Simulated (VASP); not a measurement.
# Gap, carriers and strain in CaS, part 8 of 8

Wanted: where the band edges of CaS lie, how heavy the carriers are and how strain moves the gap. The start is a cell from a database of measured crystal structures.

VASP 6.6.1, plane waves and PAW; the level of theory is named at each step.

So far, least gap on mesh and path (eV): step 3 (bands on a dense mesh) 2.35; step 8 (k-mesh 8×8×8, points per path segment 16) 2.35; step 10 (k-mesh 8×8×8, points per path segment 16, strain hydrostatic …) 2.31; step 14 (k-mesh 8×8×8, points per path segment 16, strain along x -0.5 %) 2.33; step 16 (k-mesh 8×8×8, points per path segment 16, strain along x 0.5 %) 2.35.

The database entry behind the starting cell differs from later determinations by our own check (0.1 to 0.3 % short, probably kX units), so it need not match the best structure at ambient conditions.

## Step 18: Orbitals for bands with HSE06

This step: PBE; plane waves and PAW (Ca_sv, S) (VASP 6.6.1).

The hybrid starts from PBE orbitals, which saves many expensive cycles.

The input, INCAR:

```
SYSTEM = CaS
PREC = Accurate
ENCUT = 400
EDIFF = 1E-05
NELM = 100
ISMEAR = 0
SIGMA = 0.02
LREAL = .FALSE.
ALGO = Normal
GGA = PE
NBANDS = 14
LORBIT = 11
LWAVE = .TRUE.
LCHARG = .FALSE.
KPAR = 4
```

The input, POSCAR:

```
CaS
1.0
    0.0000000000      2.8430000000      2.8430000000
    2.8430000000      0.0000000000      2.8430000000
    2.8430000000      2.8430000000      0.0000000000
Ca S
1 1
Direct
    0.0000000000      0.0000000000      0.0000000000
    0.5000000000      0.5000000000      0.5000000000
```

The input, KPOINTS:

```
Automatic mesh
0
Gamma
4 4 4
0 0 0
```

Potentials, in the order of the species: Ca_sv and S (PBE family, release 64).

Command:

```
mpirun -np 4 vasp_std
```

Log:

```text
[... set-up lines as in an earlier step ...]
 entering main loop
       N       E                     dE             d eps       ncg     rms          rms(c)
DAV:   1     0.890104062469E+02    0.89010E+02   -0.66441E+03   232   0.871E+02
DAV:   2    -0.683379055654E+01   -0.95844E+02   -0.91788E+02   272   0.232E+02
DAV:   3    -0.104400403512E+02   -0.36062E+01   -0.35766E+01   296   0.450E+01
DAV:   4    -0.106104726233E+02   -0.17043E+00   -0.17016E+00   334   0.795E+00
DAV:   5    -0.106112542837E+02   -0.78166E-03   -0.78164E-03   302   0.675E-01    0.505E+00
DAV:   6    -0.103522471262E+02    0.25901E+00   -0.46962E-01   254   0.346E+00    0.341E+00
DAV:   7    -0.103441694653E+02    0.80777E-02   -0.11613E-01   300   0.213E+00    0.180E+00
DAV:   8    -0.103510107309E+02   -0.68413E-02   -0.21227E-02   236   0.122E+00    0.283E-01
DAV:   9    -0.103506681532E+02    0.34258E-03   -0.12086E-03   290   0.322E-01    0.828E-02
DAV:  10    -0.103509352515E+02   -0.26710E-03   -0.34242E-04   294   0.135E-01    0.270E-02
DAV:  11    -0.103509743365E+02   -0.39085E-04   -0.83531E-05   236   0.808E-02    0.236E-02
DAV:  12    -0.103509736882E+02    0.64825E-06   -0.34964E-06   172   0.138E-02
   1 F= -.10350974E+02 E0= -.10350974E+02  d E =-.866955E-58
 writing wavefunctions
```

It took 1.4 s on 4 MPI ranks of AMD EPYC 9R45, shared host; peak memory 0.48 GiB; 3.6 s of CPU time.

From OUTCAR (step 18):

```text
   k-points           NKPTS =      8   k-points in BZ     NKDIM =      8   number of bands    NBANDS=     14

   NELECT =      16.0000    total number of electrons

 E-fermi :   2.9971

 k-point     1 :       0.0000    0.0000    0.0000
  band No.  band energies     occupation
    ...
      4     -17.4028      2.00000
      5      -8.5689      2.00000
      6       2.7724      2.00000
      7       2.7724      2.00000
      8       2.7724      2.00000
      9       6.9260      0.00000
     10       6.9260      0.00000
     11       6.9260      0.00000
     12       6.9444      0.00000
     13       7.5248      0.00000
    ...

  Total        0.3098540      0.3098540      0.3098540     -0.0000000      0.0000000      0.0000000
  in kB       10.8020719     10.8020719     10.8020719     -0.0000000      0.0000000      0.0000000
  external PRESSURE =      10.8020719 kB  Pullay stress =       0.0000000 kB

  FREE ENERGIE OF THE ION-ELECTRON SYSTEM (eV)
  ---------------------------------------------------
  free  energy   TOTEN  =       -10.3509736882 eV

  energy  without entropy=      -10.3509736882  energy(sigma->0) =      -10.35097369

[... 7 parts as in an earlier step ...]

[... 10 further parts left out ...]
```

A gap read on the k-mesh alone can miss the band edges.

Numbers from this step:

```
bands                          : 14
irreducible k-points           : 8
symmetry operations            : 48
free energy (TOTEN)            : -10.35 eV
Fermi energy                   : 2.997 eV
pressure                       : 1.080 GPa
least direct gap at k          : 0.5, 0.5, 0
gap on the k-mesh              : 2.337 eV
least direct gap on the k-mesh : 3.148 eV
```

At this level the gap is 2.34 eV on the k-mesh of the self-consistent run, which can miss the band edges.

## Step 19: Bands with HSE06

This step: HSE06; plane waves and PAW (Ca_sv, S) (VASP 6.6.1).

A quarter of screened exact exchange corrects much of the semilocal gap error; its cost forces a coarser mesh.

The input, INCAR:

```
SYSTEM = CaS
PREC = Accurate
ENCUT = 400
EDIFF = 1E-06
NELM = 100
ISMEAR = 0
SIGMA = 0.02
LREAL = .FALSE.
ALGO = Normal
LHFCALC = .TRUE.
AEXX = 0.25
GGA = PE
HFSCREEN = 0.2
LASPH = .TRUE.
NBANDS = 14
PRECFOCK = Fast
LORBIT = 11
LWAVE = .FALSE.
LCHARG = .FALSE.
KPAR = 4
ISIF = 2
```

POSCAR is that of step 18.

KPOINTS is that of step 18.

The input, KPOINTS_OPT:

```
Line mode
8
Line-mode
Reciprocal
  0.00000000   0.00000000   0.00000000 GAMMA
  0.50000000   0.00000000   0.50000000 X

  0.50000000   0.00000000   0.50000000 X
  0.50000000   0.25000000   0.75000000 W

  0.50000000   0.25000000   0.75000000 W
  0.37500000   0.37500000   0.75000000 K

  0.37500000   0.37500000   0.75000000 K
  0.00000000   0.00000000   0.00000000 GAMMA

  0.00000000   0.00000000   0.00000000 GAMMA
  0.50000000   0.50000000   0.50000000 L

  0.50000000   0.50000000   0.50000000 L
  0.62500000   0.25000000   0.62500000 U

  0.62500000   0.25000000   0.62500000 U
  0.50000000   0.25000000   0.75000000 W

  0.50000000   0.25000000   0.75000000 W
  0.50000000   0.50000000   0.50000000 L

  0.50000000   0.50000000   0.50000000 L
  0.37500000   0.37500000   0.75000000 K

  0.62500000   0.25000000   0.62500000 U
  0.50000000   0.00000000   0.50000000 X
```

The WAVECAR or CHGCAR of an earlier step is read.

Command:

```
mpirun -np 4 vasp_std
```

Log:

```text
[banner, memory and clock lines left out]
running    4 mpi-ranks, on    1 nodes
 distrk:  each k-point on    1 cores,    4 groups
 distr:  one band on    1 cores,    1 groups

 POSCAR found type information on POSCAR CaS
 POSCAR found :  2 types and       2 ions
 LDA part: xc-table for (Slater+PW92), standard interpolation
 found WAVECAR, reading the header
 POSCAR, INCAR and KPOINTS ok, starting setup
 FFT: planning ... GRIDC
 FFT: planning ... GRID_SOFT
 FFT: planning ... GRID
 reading WAVECAR
 the WAVECAR file was read successfully
 initial charge from wavefunction
 entering main loop
       N       E                     dE             d eps       ncg     rms          rms(c)
DAV:   1    -0.116698829502E+02   -0.11670E+02   -0.18403E-01   254   0.366E+00    0.111E+00
DAV:   2    -0.116708742177E+02   -0.99127E-03   -0.14955E-02   254   0.112E+00    0.751E-01
DAV:   3    -0.116695704908E+02    0.13037E-02   -0.17576E-03   274   0.397E-01    0.490E-01
DAV:   4    -0.116693273396E+02    0.24315E-03   -0.45714E-04   344   0.182E-01    0.299E-01
DAV:   5    -0.116692412553E+02    0.86084E-04   -0.62156E-05   306   0.636E-02    0.160E-01
DAV:   6    -0.116692080899E+02    0.33165E-04   -0.18166E-05   284   0.296E-02    0.776E-02
DAV:   7    -0.116691973446E+02    0.10745E-04   -0.58396E-06   278   0.164E-02    0.355E-02
DAV:   8    -0.116691939056E+02    0.34390E-05   -0.14290E-06   222   0.957E-03    0.165E-02
DAV:   9    -0.116691928526E+02    0.10530E-05   -0.60448E-07   184   0.676E-03    0.733E-03
DAV:  10    -0.116691925955E+02    0.25710E-06   -0.27251E-07   148   0.451E-03
   1 F= -.11669193E+02 E0= -.11669193E+02  d E =-.705181E-12
 Start KPOINTS_OPT (optional k-point list driver)
k-point batch [1-8\80]
       N       E                     dE             ncg
DAV:   1    -0.682872670623E+03   -0.26384E+04      224
DAV:   2    -0.162210668180E+04   -0.93923E+03      278
DAV:   3    -0.168019694486E+04   -0.58090E+02      310
DAV:   4    -0.168225667646E+04   -0.20597E+01      326
DAV:   5    -0.168229699144E+04   -0.40315E-01      296
DAV:   6    -0.168229767674E+04   -0.68530E-03      320
DAV:   7    -0.168229769085E+04   -0.14115E-04      260
DAV:   8    -0.168229769100E+04   -0.14424E-06      184
[...]
k-point batch [73-80\80]
       N       E                     dE             ncg
DAV:   1    -0.757973011948E+03   -0.50228E+04      224
DAV:   2    -0.165832473007E+04   -0.90035E+03      272
DAV:   3    -0.171065412724E+04   -0.52329E+02      290
DAV:   4    -0.171237345833E+04   -0.17193E+01      336
DAV:   5    -0.171240066132E+04   -0.27203E-01      272
DAV:   6    -0.171240101942E+04   -0.35810E-03      336
DAV:   7    -0.171240102623E+04   -0.68046E-05      240
DAV:   8    -0.171240102630E+04   -0.74886E-07      208
```

Elapsed: 1.7 min, on 4 MPI ranks; peak memory 0.93 GiB.

OUTCAR, selected parts (step 19):

```text
   k-points           NKPTS =      8   k-points in BZ     NKDIM =     64   number of bands    NBANDS=     14

   NELECT =      16.0000    total number of electrons

  exchange ACFDT corr.  =         0.00000000  see jH, gK, PRB 81, 115126

 E-fermi :   2.2153

 k-point     1 :       0.0000    0.0000    0.0000
  band No.  band energies     occupation
    ...
      4     -19.5521      2.00000
      5     -10.4018      2.00000
      6       2.1249      2.00000
      7       2.1249      2.00000
      8       2.1249      2.00000
      9       7.3551      0.00000
     10       7.6232      0.00000
     11       7.6232      0.00000
     12       7.6232      0.00000
     13       8.2976      0.00000
    ...

  Total        0.1879073      0.1879073      0.1879073     -0.0000000      0.0000000      0.0000000
  in kB        6.5507896      6.5507896      6.5507896     -0.0000000      0.0000000      0.0000000
  external PRESSURE =       6.5507896 kB  Pullay stress =       0.0000000 kB

 POSITION                                       TOTAL-FORCE (eV/Angst)
 -----------------------------------------------------------------------------------
      0.00000      0.00000      0.00000        -0.000000      0.000000      0.000000
      2.84300      2.84300      2.84300         0.000000     -0.000000      0.000000
 -----------------------------------------------------------------------------------
    total drift:                                0.000000      0.000000      0.000000

  FREE ENERGIE OF THE ION-ELECTRON SYSTEM (eV)
  ---------------------------------------------------
  free  energy   TOTEN  =       -11.6691925955 eV

  energy  without entropy=      -11.6691925955  energy(sigma->0) =      -11.66919260

[... 7 parts as in an earlier step ...]

[... 9 further parts left out ...]
```

The k-mesh is coarse for exact exchange; levels may shift by about 0.1 eV on a finer one. The PAW data sets were made with PBE, which is usual practice but a small mismatch for other functionals.

This step gave:

```yaml
scf_cycles: 10
free_energy_toten: -11.67 eV
fermi_energy: 2.215 eV
pressure: 0.6551 GPa
least_gap_on_mesh_and_path: 3.411 eV
least_direct_gap_on_mesh_and_path: 4.322 eV
```

Electronic bands along the path, in eV, zero at the valence-band top; v1 is the highest filled band, c1 the lowest empty one:

```csv
point,v3,v2,v1,c1,c2,c3,c4
Γ,0.00,0.00,0.00,5.23,5.50,5.50,5.50
0.57 of the way,-2.34,-0.67,-0.67,4.05,6.69,6.75,7.89
X,-2.56,-0.91,-0.91,3.41,7.16,7.18,8.55
0.57 of the way,-2.37,-1.42,-1.41,4.51,7.29,7.79,8.20
W,-1.97,-1.97,-1.69,6.17,6.17,7.40,8.14
0.57 of the way,-2.21,-2.00,-1.29,5.15,7.34,7.65,8.20
K,-2.27,-2.05,-1.12,4.85,7.94,7.95,8.20
0.57 of the way,-1.97,-0.79,-0.73,5.74,6.18,6.41,6.91
Γ,0.00,0.00,0.00,5.23,5.50,5.50,5.50
0.57 of the way,-2.32,-0.83,-0.83,5.56,6.66,6.66,7.88
L,-3.41,-1.23,-1.23,6.21,7.70,7.94,7.94
0.57 of the way,-2.90,-1.67,-1.20,5.95,7.26,7.93,8.43
U,-2.27,-2.05,-1.12,4.85,7.94,7.95,8.20
0.57 of the way,-2.17,-1.98,-1.41,5.36,7.06,7.54,8.18
W,-1.97,-1.97,-1.69,6.17,6.17,7.40,8.14
0.43 of the way,-2.76,-1.71,-1.29,6.26,6.56,8.23,8.37
L,-3.41,-1.23,-1.23,6.21,7.70,7.94,7.94
0.43 of the way,-3.11,-1.50,-1.21,6.20,7.24,7.91,8.38
K,-2.27,-2.05,-1.12,4.85,7.94,7.95,8.20
jump to U,-2.27,-2.05,-1.12,4.85,7.94,7.95,8.20
0.43 of the way,-2.46,-1.40,-1.00,3.97,7.54,7.64,8.42
X,-2.56,-0.91,-0.91,3.41,7.16,7.18,8.55
```

Of the projections kept (Ca, S), the largest for each band there; the rest of the weight can lie on other orbitals:

| point | v3 | v2 | v1 | c1 | c2 | c3 | c4 |
| --- | --- | --- | --- | --- | --- | --- | --- |
| Γ | S 0.98 | S 0.98 | S 0.98 | S 0.65 | Ca 1.00 | Ca 1.00 | Ca 1.00 |
| X | S 0.87 | S 0.94 | S 0.94 | Ca 1.00 | Ca 0.84 | Ca 1.00 | Ca 0.92 |
| W | S 0.88 | S 0.88 | S 0.87 | Ca 0.82 | Ca 0.82 | Ca 0.99 | Ca 0.93 |
| K | S 0.87 | S 0.87 | S 0.89 | Ca 0.87 | Ca 0.96 | Ca 0.87 | Ca 1.00 |
| Γ | S 0.98 | S 0.98 | S 0.98 | S 0.65 | Ca 1.00 | Ca 1.00 | Ca 1.00 |
| L | S 0.84 | S 0.84 | S 0.84 | S 0.52 | Ca 0.86 | Ca 0.98 | Ca 0.98 |

The electronic bands as a text plot (rows in eV, shown from -3.4 to 5.5 only):

```
    5.3 |++            +        ++++++        + +            +
    4.9 |  +            ++                     +
    4.6 |   +       +                                         +
    4.2 |    ++    +
    3.8 |      +                                               +
    3.5 |       +++                                             +
    3.1 |
    2.7 |
    2.3 |
    2.0 |
    1.6 |
    1.2 |
    0.9 |
    0.5 |
    0.1 |*                        *
   -0.3 | **                   *** **
   -0.6 |   ****              **     *
   -1.0 |  *    ***      *  ** *    * **      **             ****
   -1.4 |          **  ** **            ******  **  *********  *
   -1.7 |   *        **    *         *       *    ****     ** *
   -2.1 |            ******   *               ******         *
   -2.5 |    ********     * **        *      **     *       *****
   -2.8 |                  *           *             *     *
   -3.2 |                               *****         *****
         Γ       X    W  K        Γ      L     U  W     L   K|U X
```

At this level the gap is 3.41 eV.

## Step 20: Outcome

```yaml
gap_pbe: 2.35 eV
gap_with_spin_orbit_coupling: 2.31 eV
gap_hse06_without_spin_orbit_coupling: 3.41 eV
electron_masses_over_edge_bands_and_x_y_z_with_spin_orbit_coupling: 0.31 to 1.4 electron masses
hole_masses_over_edge_bands_and_x_y_z_with_spin_orbit_coupling: 0.32 to 1.2 electron masses
mean_electronic_dielectric_constant: 5.02
```

What this shows: In this Fm-3m structure, which need not be the stable phase, the PBE gap is 2.35 eV and indirect; the smallest direct gap is 3.15 eV. Spin-orbit coupling changes the gap by -0.03 eV. HSE06, on a coarser mesh, gives 3.41 eV, 1.07 eV more. The two step lengths give masses within 4 % of each other, so the edges are near parabolic along x, y and z; other directions were not tested. The strain series leaves spin-orbit coupling out, which changes how the degenerate top splits under uniaxial strain, so those slopes would differ with it. Stretching all axes by 0.5 % moves the gap by +33 meV. Where a small direct gap sets a mass, a semilocal functional that makes the gap too small makes the mass too light; phonons, excitons and temperature are left out.

[Lines on the potential files, build, host, timing and source positions are cut from VASP's logs without a mark.]

[Logs are printed without paths, hosts, clocks, repeated set-up lines and the standing remarks that a program may print on its own settings, such as how far it seeks lower states.]

[Hosts, paths, dates, database ids (printed as entryN), source tags and the programs' standing remarks are cut or masked in the printed files.]

[In band tables of VASP the shares of atoms and orbitals are scaled to a sum of 1 inside the atoms' spheres.]
